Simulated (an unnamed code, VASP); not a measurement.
## WSe2: VASP beside the unnamed code

Wanted: the spread between two codes on one cell, functional and k mesh. The cell is taken from a series of runs on this material, whose earlier steps may have relaxed, scaled, displaced or heated it; both programs get it as it stands.

Main program and level: unnamed code; plane waves, with VASP 6.6.1 beside it; r2SCAN.

### Step 1. The starting structure

The structure is trigonal, space group P-3m1 (No. 164). Conventional cell: a = 3.300 Å, b = 3.300 Å, c = 23.891 Å, α = 90.00°, β = 90.00°, γ = 120.00°. Nearest to W lie 6 Se at 2.53 Å. Nearest to Se lie 3 W at 2.53 Å. Nearest to Se lie 3 W at 2.53 Å. Farther neighbours and most contacts between anions are not listed.

### Step 2. VASP: single point, r2SCAN

With cell and atoms fixed, the geometry can't cause a difference; cores, projectors, grids and the points listed under the comparison can.

Lines of VASP's logs that name or quote its potential files are left out.

Contents of INCAR:

```
SYSTEM = WSe2
PREC = Accurate
ENCUT = 660
EDIFF = 1E-06
NELM = 120
ISMEAR = 0
SIGMA = 0.01
LREAL = .FALSE.
ALGO = Normal
METAGGA = R2SCAN
LASPH = .TRUE.
NBANDS = 24
LORBIT = 11
LWAVE = .FALSE.
LCHARG = .FALSE.
ISIF = 2
GGA_COMPAT = .FALSE.
EFERMI = MIDGAP
LMIXTAU = .TRUE.
KPAR = 2
```

Contents of POSCAR:

```
WSe2
1.0
    3.2996462040      0.0000000000      0.0000000000
   -1.6498231020      2.8575774362      0.0000000000
    0.0000000000      0.0000000000     23.8910930899
W Se
2 4
Direct
    0.6666666666      0.3333333332      0.1377794507
    0.3333333332      0.6666666666      0.8622205493
    0.3333333332      0.6666666666      0.2074562482
    0.6666666666      0.3333333332      0.9319578585
    0.3333333332      0.6666666666      0.0680421415
    0.6666666666      0.3333333332      0.7925437518
```

Contents of KPOINTS:

```
Automatic mesh
0
Gamma
12 12 2
0 0 0
```

The projector-augmented-wave data sets are W and Se (PBE family, release 64).

Command:

```console
mpirun -np 2 vasp_std
```

Numbers of over 12 decimals in the logs are rounded to 6 here.

Log:

```text
[banner, memory and clock lines left out]
running    2 mpi-ranks, on    1 nodes
 distrk:  each k-point on    1 cores,    2 groups
 distr:  one band on    1 cores,    1 groups

 POSCAR found type information on POSCAR W Se
 POSCAR found :  2 types and       6 ions
|                                                                             |
|               ----> ADVICE to this user running VASP <----                  |
|                                                                             |
|     You enforced a specific xc type in the INCAR file but a different       |
|     [... a line on the potential file left out ...]
|     I HOPE YOU KNOW WHAT YOU ARE DOING!                                     |
|                                                                             |

 LDA part: xc-table for (None), standard interpolation
 POSCAR, INCAR and KPOINTS ok, starting setup
 FFT: planning ... GRIDC
 FFT: planning ... GRID_SOFT
 FFT: planning ... GRID
 WAVECAR not read
 entering main loop
       N       E                     dE             d eps       ncg     rms          rms(c)
DAV:   1     0.146259360593E+03    0.14626E+03   -0.16051E+04  1824   0.148E+03
DAV:   2    -0.141400671854E+03   -0.28766E+03   -0.27920E+03  2736   0.265E+02
DAV:   3    -0.168313756426E+03   -0.26913E+02   -0.26727E+02  2400   0.849E+01
DAV:   4    -0.168989364844E+03   -0.67561E+00   -0.67334E+00  2584   0.149E+01
DAV:   5    -0.169005185368E+03   -0.15821E-01   -0.15813E-01  2464   0.211E+00    0.284E+01
DAV:   6    -0.169863725714E+03   -0.85854E+00   -0.99175E+00  2600   0.150E+01    0.126E+01
DAV:   7    -0.167210526303E+03    0.26532E+01   -0.62793E+00  2488   0.138E+01    0.851E+00
DAV:   8    -0.166948358683E+03    0.26217E+00   -0.10224E+00  2544   0.651E+00    0.772E-01
DAV:   9    -0.167092395247E+03   -0.14404E+00   -0.12833E-01  2416   0.226E+00    0.874E-01
DAV:  10    -0.166826108035E+03    0.26629E+00   -0.12809E-02  2280   0.914E-01    0.771E-01
DAV:  11    -0.166423834855E+03    0.40227E+00   -0.17151E-02  2032   0.100E+00    0.863E-01
DAV:  12    -0.165408485769E+03    0.10153E+01   -0.76272E-02  1928   0.248E+00    0.162E-01
DAV:  13    -0.165201902861E+03    0.20658E+00   -0.30170E-03  2336   0.443E-01    0.170E-01
DAV:  14    -0.164872248652E+03    0.32965E+00   -0.84617E-03  1976   0.793E-01    0.141E-01
[...]
DAV:  83    -0.163743958270E+03   -0.37087E-05   -0.28458E-05  2000   0.671E-02    0.207E-02
DAV:  84    -0.163743885099E+03    0.73172E-04   -0.39607E-05  1824   0.879E-02    0.199E-02
DAV:  85    -0.163744008635E+03   -0.12354E-03   -0.49845E-04  1824   0.220E-01    0.173E-02
DAV:  86    -0.163744283117E+03   -0.27448E-03   -0.25929E-04  1824   0.135E-01    0.150E-02
DAV:  87    -0.163744297315E+03   -0.14198E-04   -0.79118E-06  2136   0.241E-02    0.147E-02
DAV:  88    -0.163744302904E+03   -0.55892E-05   -0.12939E-06  1584   0.106E-02    0.147E-02
DAV:  89    -0.163744295665E+03    0.72388E-05   -0.24136E-05  1904   0.433E-02    0.146E-02
DAV:  90    -0.163744296345E+03   -0.68017E-06   -0.23747E-06  1824   0.191E-02
   1 F= -.16374430E+03 E0= -.16374430E+03  d E =0.000000E+00
```

Hardware: 2 MPI ranks of Intel Xeon 6975P-C (Granite Rapids), shared host.

Parts of OUTCAR (step 2):

```text
ion  position               nearest neighbor table
   1  0.667  0.333  0.138-   3 2.53   3 2.53   3 2.53   5 2.53   5 2.53   5 2.53
   2  0.333  0.667  0.862-   6 2.53   6 2.53   6 2.53   4 2.53   4 2.53   4 2.53
   3  0.333  0.667  0.207-   1 2.53   1 2.53   1 2.53
   4  0.667  0.333  0.932-   2 2.53   2 2.53   2 2.53
   5  0.333  0.667  0.068-   1 2.53   1 2.53   1 2.53
   6  0.667  0.333  0.793-   2 2.53   2 2.53   2 2.53

  LATTYP: Found a hexagonal cell.
 ALAT       =     3.2996462040
 C/A-ratio  =     7.2405014395

 Subroutine GETGRP returns: Found 12 space group operations
 (whereof 12 operations were pure point group operations)

The static configuration has the point symmetry D_3d.

 Found     38 irreducible k-points:

   k-points           NKPTS =     38   k-points in BZ     NKDIM =     38   number of bands    NBANDS=     24

   dimension x,y,z NGX =    28 NGY =   28 NGZ =  200
   dimension x,y,z NGXF=    56 NGYF=   56 NGZF=  400

   ENCUT  =  660.0 eV  48.51 Ry    6.96 a.u.   6.91  6.91 50.05*2*pi/ulx,y,z

   NELECT =      36.0000    total number of electrons

 k-points in reciprocal lattice and weights: Automatic mesh
   0.00000000  0.00000000  0.00000000       0.003
   0.08333333 -0.00000000  0.00000000       0.021
   0.16666667 -0.00000000  0.00000000       0.021
   0.25000000 -0.00000000  0.00000000       0.021
   0.33333333 -0.00000000  0.00000000       0.021
   0.41666667 -0.00000000  0.00000000       0.021
   0.50000000 -0.00000000  0.00000000       0.010
   0.08333333  0.08333333  0.00000000       0.021
   0.16666667  0.08333333  0.00000000       0.042
[...]
0.33333333  0.25000000  0.50000000       0.042
   0.33333333  0.33333333  0.50000000       0.007

 average (electrostatic) potential at core
       1 -51.2045       2 -51.2045       3 -62.3904       4 -62.3940       5 -62.3940
       6 -62.3904

 E-fermi :   1.0261

 k-point     1 :       0.0000    0.0000    0.0000
  band No.  band energies     occupation
    ...
     14      -1.2269      2.00000
     15      -1.2047      2.00000
     16      -1.2047      2.00000
     17      -0.3419      2.00000
     18       0.2539      2.00000
     19       3.2357      0.00000
     20       3.2357      0.00000
     21       3.2646      0.00000
     22       3.2646      0.00000
     23       3.3929      0.00000
    ...

 k-point     2 :       0.0833   -0.0000    0.0000
  band No.  band energies     occupation
    ...
     14      -1.3844      2.00000
     15      -1.2243      2.00000
     16      -1.0184      2.00000
     17      -0.3552      2.00000
     18       0.1386      2.00000
     19       3.0211      0.00000
     20       3.0506      0.00000
     21       3.0518      0.00000
     22       3.1208      0.00000
     23       3.2284      0.00000
    ...

 k-point     3 :       0.1667   -0.0000    0.0000
  band No.  band energies     occupation
    ...
     14      -1.8070      2.00000
     15      -1.4127      2.00000
     16      -1.0702      2.00000
     17      -0.4880      2.00000
     18      -0.2596      2.00000
     19       2.3647      0.00000
     20       2.6351      0.00000
     21       2.8646      0.00000
     22       2.9120      0.00000
     23       3.0241      0.00000
    ...

  Total        0.4781620      0.4781620      0.0504433      0.0000000      0.0000000      0.0000000
  in kB        3.4008245      3.4008245      0.3587673      0.0000000      0.0000000      0.0000000
  external PRESSURE =       2.3868055 kB  Pullay stress =       0.0000000 kB

  energy-cutoff  :      660.00
  volume of cell :      225.27
      direct lattice vectors                 reciprocal lattice vectors
     3.299646204  0.000000000  0.000000000     0.303062795  0.174973386  0.000000000
    -1.649823102  2.857577436  0.000000000     0.000000000  0.349946772  0.000000000
     0.000000000  0.000000000 23.891093090     0.000000000  0.000000000  0.041856603

 POSITION                                       TOTAL-FORCE (eV/Angst)
 -----------------------------------------------------------------------------------
      1.64982      0.95253      3.29170        -0.000000     -0.000000      0.018806
     -0.00000      1.90505     20.59939        -0.000000     -0.000000     -0.018806
     -0.00000      1.90505      4.95636        -0.000000     -0.000000     -0.038366
      1.64982      0.95253     22.26549         0.000000     -0.000000     -0.104736
     -0.00000      1.90505      1.62560         0.000000     -0.000000      0.104736
      1.64982      0.95253     18.93474         0.000000      0.000000      0.038366
 -----------------------------------------------------------------------------------
    total drift:                                0.000000      0.000000     -0.000000

  FREE ENERGIE OF THE ION-ELECTRON SYSTEM (eV)
  ---------------------------------------------------
  free  energy   TOTEN  =      -163.7442963452 eV

  energy  without entropy=     -163.7442963452  energy(sigma->0) =     -163.74429635

 total charge
# of ion       s       p       d       tot
------------------------------------------
    1        0.512   0.627   4.180   5.319
    2        0.512   0.627   4.180   5.319
    3        1.473   2.400   0.069   3.942
    4        1.475   2.397   0.070   3.942
    5        1.475   2.397   0.070   3.942
    6        1.473   2.400   0.069   3.942
--------------------------------------------------
tot          6.919  10.847   8.638  26.405

[... 3 further parts left out ...]
```

This run has no spin polarisation, so a moment on W, if there is one, isn't seen.

### Step 3. The unnamed code: single point, r2SCAN

Unnamed-code runs on PAW files that the input asks for by source.

The same cell, functional and mesh now go to the unnamed code, which takes its cutoff from its data sets.

Contents of input.yaml:

```yaml
crystal:
  lattice:
    - [3.299646204, 0.0, 0.0]
    - [-1.649823102, 2.8575774362, 0.0]
    - [0.0, 0.0, 23.8910930899]
  atoms:
    - { symbol: W, position: [0.6666666667, 0.3333333333, 0.1377794507] }
    - { symbol: W, position: [0.3333333333, 0.6666666667, 0.8622205493] }
    - { symbol: Se, position: [0.3333333333, 0.6666666667, 0.2074562482] }
    - { symbol: Se, position: [0.6666666667, 0.3333333333, 0.9319578585] }
    - { symbol: Se, position: [0.3333333333, 0.6666666667, 0.0680421415] }
    - { symbol: Se, position: [0.6666666667, 0.3333333333, 0.7925437518] }
kpoints:
  mp_grid: { grid: [12, 12, 2] }
hamiltonian:
  xc: r2scan
  pseudopotentials: { kind: paw, source: dft }
scf:
  occupations: { method: fixed }
  n_extra_bands: 6
  convergence: { dr2_threshold: 1.0e-09 }
output:
  eigenvalues: true
  forces: true
  stress: true
```

Command:

```console
dft run input.yaml --threads 8 --pin off --max-ram 18432MiB --backend cpu --events-out ev --progress --plain --runs-dir out
```

Log:

```text
Warning: output.stress: scf.convergence.dr2_threshold = 1e-9 eV is looser than the 6e-10 eV advised for a printed stress (1e-10 eV for each atom of the cell: 6). What an SCF threshold leaves in a stress goes as its square root, and in the free energy as the threshold itself, and one threshold admits the most on a small cell: [figures from the program's tests cut] Set scf.convergence.dr2_threshold to 6e-10 eV or tighter. The threshold is an SCF's pass mark: one that does not reach it within its budget of iterations ends unconverged, or closes short of it on a stop that the run arms, and scf.convergence.dr2_threshold's page says what that costs each kind of run
scf.n_extra_bands = 6 over 60 filled bands (N_el = 120.0): the run solves 66 bands
Engine: dft, aarch64-unknown-linux-gnu
Pseudopotentials: kind: paw
Pseudopotential: W, paw, valence charge 28, recommended cutoff 950 eV (meta_gga), W.paw
Pseudopotential: Se, paw, valence charge 16, recommended cutoff 820 eV (meta_gga), Se.paw
Functional definition: r2SCAN
  parameter k0 = 0.174
  parameter k1 = 0.065
  parameter a1 = 4.9479
  exchange = r2scan_x(k0 = k0, k1 = k1, a1 = a1)
  correlation = r2scan_c
Crystal: 6 atoms, lattice volume = 225.269 Å³
Basis set: ecut = 950 eV, 14935 PW (Γ), exchange–correlation on 180×180×1200 points (64 copies of the dense FFT grid, shifted against one another)
Bands: 66, of which v1, the nominal top of the filled ones, is band 60 counted from 1 (59 counted from 0)
Symmetry: 12 space group operations
Space group: P-3m1 (ITA 164), of the structure as read, at distance tolerance 6.1e-5 Å
k-points: 38 of 288
Non-local potential: W, projectors of the file, l = 0: 3, l = 1: 3, l = 2: 2, l = 3: 3
Non-local potential: Se, projectors of the file, l = 0: 2, l = 1: 2, l = 2: 3, l = 3: 1
PAW form: soft (Blöchl's): semilocal exchange-correlation on the pseudo side does not see the compensation charge
PAW frozen core: W, regenerated for the run's functional (the file was generated under x = pbe(κ = 0.804, μ = 0.219515), c = pbe(β = 0.066725))
PAW frozen core: Se, regenerated for the run's functional (the file was generated under x = pbe(κ = 0.804, μ = 0.219515), c = pbe(β = 0.066725))
PAW one-centre angular grid: W, 974 points (default); XC on 224 Gauss nodes
PAW one-centre angular grid: Se, 590 points (default); XC on 160 Gauss nodes
Initial density: superposition of atomic densities (neutral atoms: chi_scale 0, normalization atom)
Initial wavefunctions: pseudopotential atomic-orbital guess
Functional: x = r2scan, c = r2scan; τ floored in thin density (d = 2e-4 eV/Å³)
iter 1 solved again at ethr=1.46e-3 eV; its pass at ethr=3.10e-3 eV (dr2=1.75e0 eV) is discarded
SCF iter   1: F=—  HF=-57700.584454 eV  |F-HF|=—  |Δ(HF+E_count)|=         —  Δρ=2.44e-2  dr2=1.73e0  dr2_τ=1.01e-1  ethr=1.46e-3  ⟨swp⟩=1.3  Hψ=11714  notcnv=0  defer=79
preconditioner: auto → Resta (q_TF=auto, 2.456 Å⁻¹)  ε∞=4.1  [insulator: Δε(μ)=1.415 eV  Ē_g=8.492 eV  n_scr=72 (ndim 8)  ℏωp=14.8 eV  f_vac=0.463  ε∞_Penn≈4.1  vacuum switching on, ρ_ref=5.2e-3 e/Å³]
SCF iter   2: F=—  HF=-57700.524603 eV  |F-HF|=—  |Δ(HF+E_count)|=   5.99e-2  Δρ=1.43e-2  dr2=5.13e-1  dr2_τ=2.13e-2  ethr=1.44e-3  ⟨swp⟩=2.3  Hψ=3196  notcnv=0  defer=105
SCF iter   3: F=—  HF=-57700.510310 eV  |F-HF|=—  |Δ(HF+E_count)|=   1.43e-2  Δρ=3.35e-3  dr2=4.04e-2  dr2_τ=5.86e-3  ethr=4.27e-4  ⟨swp⟩=4.0  Hψ=5093  notcnv=0  defer=150
SCF iter   4: F=—  HF=-57700.505445 eV  |F-HF|=—  |Δ(HF+E_count)|=   4.87e-3  Δρ=1.68e-3  dr2=1.72e-2  dr2_τ=1.86e-3  ethr=3.37e-5  ⟨swp⟩=3.0  Hψ=5429  notcnv=0  defer=150
SCF iter   5: F=—  HF=-57700.505543 eV  |F-HF|=—  |Δ(HF+E_count)|=   9.81e-5  Δρ=6.19e-4  dr2=1.07e-3  dr2_τ=2.52e-4  ethr=1.43e-5  ⟨swp⟩=2.9  Hψ=3161  notcnv=0  defer=150
SCF iter   6: F=—  HF=-57700.506733 eV  |F-HF|=—  |Δ(HF+E_count)|=   1.19e-3  Δρ=2.20e-4  dr2=1.77e-4  dr2_τ=1.87e-5  ethr=8.95e-7  ⟨swp⟩=3.2  Hψ=5925  notcnv=0  defer=150
SCF iter   7: F=—  HF=-57700.507077 eV  |F-HF|=—  |Δ(HF+E_count)|=   3.44e-4  Δρ=7.22e-5  dr2=4.49e-5  dr2_τ=2.27e-6  ethr=1.48e-7  ⟨swp⟩=2.3  Hψ=3766  notcnv=0  defer=149
SCF iter   8: F=—  HF=-57700.507108 eV  |F-HF|=—  |Δ(HF+E_count)|=   3.13e-5  Δρ=4.03e-5  dr2=1.66e-5  dr2_τ=3.22e-7  ethr=3.74e-8  ⟨swp⟩=2.6  Hψ=3758  notcnv=0  defer=129
SCF iter   9: F=—  HF=-57700.507106 eV  |F-HF|=—  |Δ(HF+E_count)|=   1.65e-6  Δρ=2.73e-5  dr2=3.56e-6  dr2_τ=2.34e-7  ethr=1.39e-8  ⟨swp⟩=3.5  Hψ=5301  notcnv=0  defer=112
SCF iter  10: F=—  HF=-57700.507247 eV  |F-HF|=—  |Δ(HF+E_count)|=   1.41e-4  Δρ=7.77e-6  dr2=3.88e-7  dr2_τ=6.91e-9  ethr=2.97e-9  ⟨swp⟩=3.0  Hψ=5891  notcnv=0  defer=85
SCF iter  11: F=—  HF=-57700.507248 eV  |F-HF|=—  |Δ(HF+E_count)|=   5.29e-7  Δρ=1.72e-6  dr2=1.63e-8  dr2_τ=3.21e-10  ethr=3.23e-10  ⟨swp⟩=4.0  Hψ=5543  notcnv=0  defer=86
SCF iter  12: F=—  HF=-57700.507248 eV  |F-HF|=—  |Δ(HF+E_count)|=   2.24e-8  Δρ=4.73e-7  dr2=7.86e-10  dr2_τ=6.56e-11  ethr=1.00e-12  ⟨swp⟩=13.3  Hψ=15555  notcnv=0
SCF iter  13: F=-57700.507248 eV  HF=-57700.507248 eV  |F-HF|=1.24e-10  |Δ(HF+E_count)|=  2.33e-10  Δρ=2.33e-7  dr2=2.19e-10  dr2_τ=3.49e-11  ethr=1.00e-12  ⟨swp⟩=5.1  Hψ=8618  notcnv=0
SCF 1 converged in 13 iterations: F = -57700.507248 eV  dr2 = 2.19e-10
  greatest PAW one-centre occupation: 1.000 electrons in one spin orbital (limit 2), on the W atom at site 1 (counted from 0), in its partial waves of l = 0
SCF converged after 13 iterations
Free energy (F): -57700.507248 eV
Harris-Foulkes:  -57700.507248 eV  (|F-HF|=1.24e-10)
Internal energy: -57700.507248 eV  (E = F + TS)
E sigma→0 (E₀):  -57700.507248 eV
Fermi energy:    5.455438 eV
--- Per-component energies (eV) ---
  E_band       = -3075.545302
  E_kinetic    = 2248.419882
  E_local      = -165112.459801  (includes V_loc(G=0)·N_el)
  E_nonlocal   = 763.512685
  E_hartree    = 77484.933292
  E_xc         = -1124.861128
  E_vxc        = -1187.416077  (∫ρ·V_xc dr)
  E_paw        = -21478.861936  (= ΣΔE_a)
  E_vpaw       = 5166.701449  (= ΣTr[D̂ρ^β])
  E_aug_tail   = -0.000043  (compensation charges beyond the density's cutoff)
  E_vtau       = 75.832757  (kinetic-family band-sum trace: ∫τ·v_τ [+ j·A + Jᵃ·Aᵃ] dr)
  E_ewald      = 49526.892405
  E_core_change = -8.082603  (= ΣΔE_core)
  E_smearing   = -0.000000  (= −TS)
  E_closure    = -0.000000  (closes the sum)
  Σ components = -57700.507248   (vs F -57700.507248, Δ=0.00e0)
--- Forces (eV/Å), atoms counted from 1 ---
  atom   1  W      0.00000000    -0.00000000     0.01634208
  atom   2  W      0.00000000     0.00000000    -0.01634208
  atom   3  Se    -0.00000000     0.00000000     0.03585615
  atom   4  Se     0.00000000     0.00000000    -0.03243611
  atom   5  Se    -0.00000000    -0.00000000     0.03243611
  atom   6  Se     0.00000000     0.00000000    -0.03585615
  max |Σ_I F_I| component: 1.53e-16 eV/Å
--- Stress (GPa, compression-positive) ---
        0.723687       0.000000       0.000000
        0.000000       0.723687       0.000000
        0.000000       0.000000       0.404303
  P = ⅓ Tr σ = 0.6172 GPa (6.172 kbar)
--- Band table (eV; the first three rows and the last of 38) ---
  k-point 0: bands = [... 56 lower, 4.0029, 4.0029, 4.8594, 5.4554, 8.4380, 8.4380, 8.4662, 8.4662, ... 2 higher]
  k-point 1: bands = [... 56 lower, 4.0029, 4.0029, 4.8594, 5.4554, 8.4380, 8.4380, 8.4662, 8.4662, ... 2 higher]
  k-point 2: bands = [... 56 lower, 3.9758, 4.1726, 4.8462, 5.3397, 8.2220, 8.2590, 8.2598, 8.3236, ... 2 higher]
  k-point 37: bands = [... 56 lower, 2.8606, 2.8606, 5.2745, 5.3771, 7.0357, 7.0357, 8.1157, 8.6600, ... 2 higher]
```

Run time: 31 s. Hardware: 8 threads of Arm Neoverse V2, shared host; peak memory 5.2 GiB.

The column dr2 measures how far the density is from self-consistency, as an energy; F and HF (Harris–Foulkes) agree once it is small.

### Step 4. Differences

Known differences besides the potentials themselves: VASP keeps PBE cores, the unnamed code makes them for the functional; fixed occupations in the unnamed code, narrow Gaussian smearing in VASP; the data sets hold 120 valence electrons in the unnamed code (on PAW files that the input asks for by source) and 36 in VASP; the cutoff is 950 eV in the unnamed code and 660 eV in VASP. Total energies have different zeros and are not compared.

Compared:

```tsv
quantity	unnamed code	VASP	difference
pressure (GPa)	0.62	0.24	+0.38
gap on the k mesh (eV)	1.552	1.544	+0.008
```

Forces (eV/Å; atoms numbered as in POSCAR):

```tsv
atom	unnamed code x, y, z	VASP x, y, z
W1	0.000, 0.000, 0.016	0.000, 0.000, 0.019
W2	0.000, 0.000, -0.016	0.000, 0.000, -0.019
Se3	0.000, 0.000, 0.036	0.000, 0.000, -0.038
Se4	0.000, 0.000, -0.032	0.000, 0.000, -0.105
Se5	0.000, 0.000, 0.032	0.000, 0.000, 0.105
Se6	0.000, 0.000, -0.036	0.000, 0.000, 0.038
```

The forces differ by 35 meV/Å r.m.s., which is 91.6 % of the r.m.s. force of 0.038 eV/Å (both taken over all components). A gap on the mesh is an upper bound, since the band edges may lie between its points; neither run holds spin-orbit coupling, which can move the band edges of a compound of W.

### Step 5. Outcome

* r.m.s. force difference (single point, r2SCAN): 35 meV/Å

The r.m.s. force difference is 35 meV/Å (single point, r2SCAN), beyond the 12 meV/Å picked in this series as the mark of a large difference. The data sets hold unlike numbers of valence electrons (120 in the unnamed code and 36 in VASP), so part of the differences may come from the potentials. What causes the difference of the single point, r2SCAN pair stays open here. VASP runs on this material, other cells and data sets included, that failed, so that no pair exists: single point, r2SCAN (not converged) and single point, r2SCAN (timeout). How closely two codes agree says nothing of how well the functional describes the real material.

[Lines on the potential files, build, host, timing and source positions are cut from VASP's logs without a mark.]

[Logs are printed without paths, hosts, clocks, repeated set-up lines and the standing remarks that a program may print on its own settings, such as how far it seeks lower states.]

[Hosts, paths, dates, database ids (printed as entryN), source tags and the programs' standing remarks are cut or masked in the printed files.]

[VASP runs that did not converge can be left out without a line of their own.]
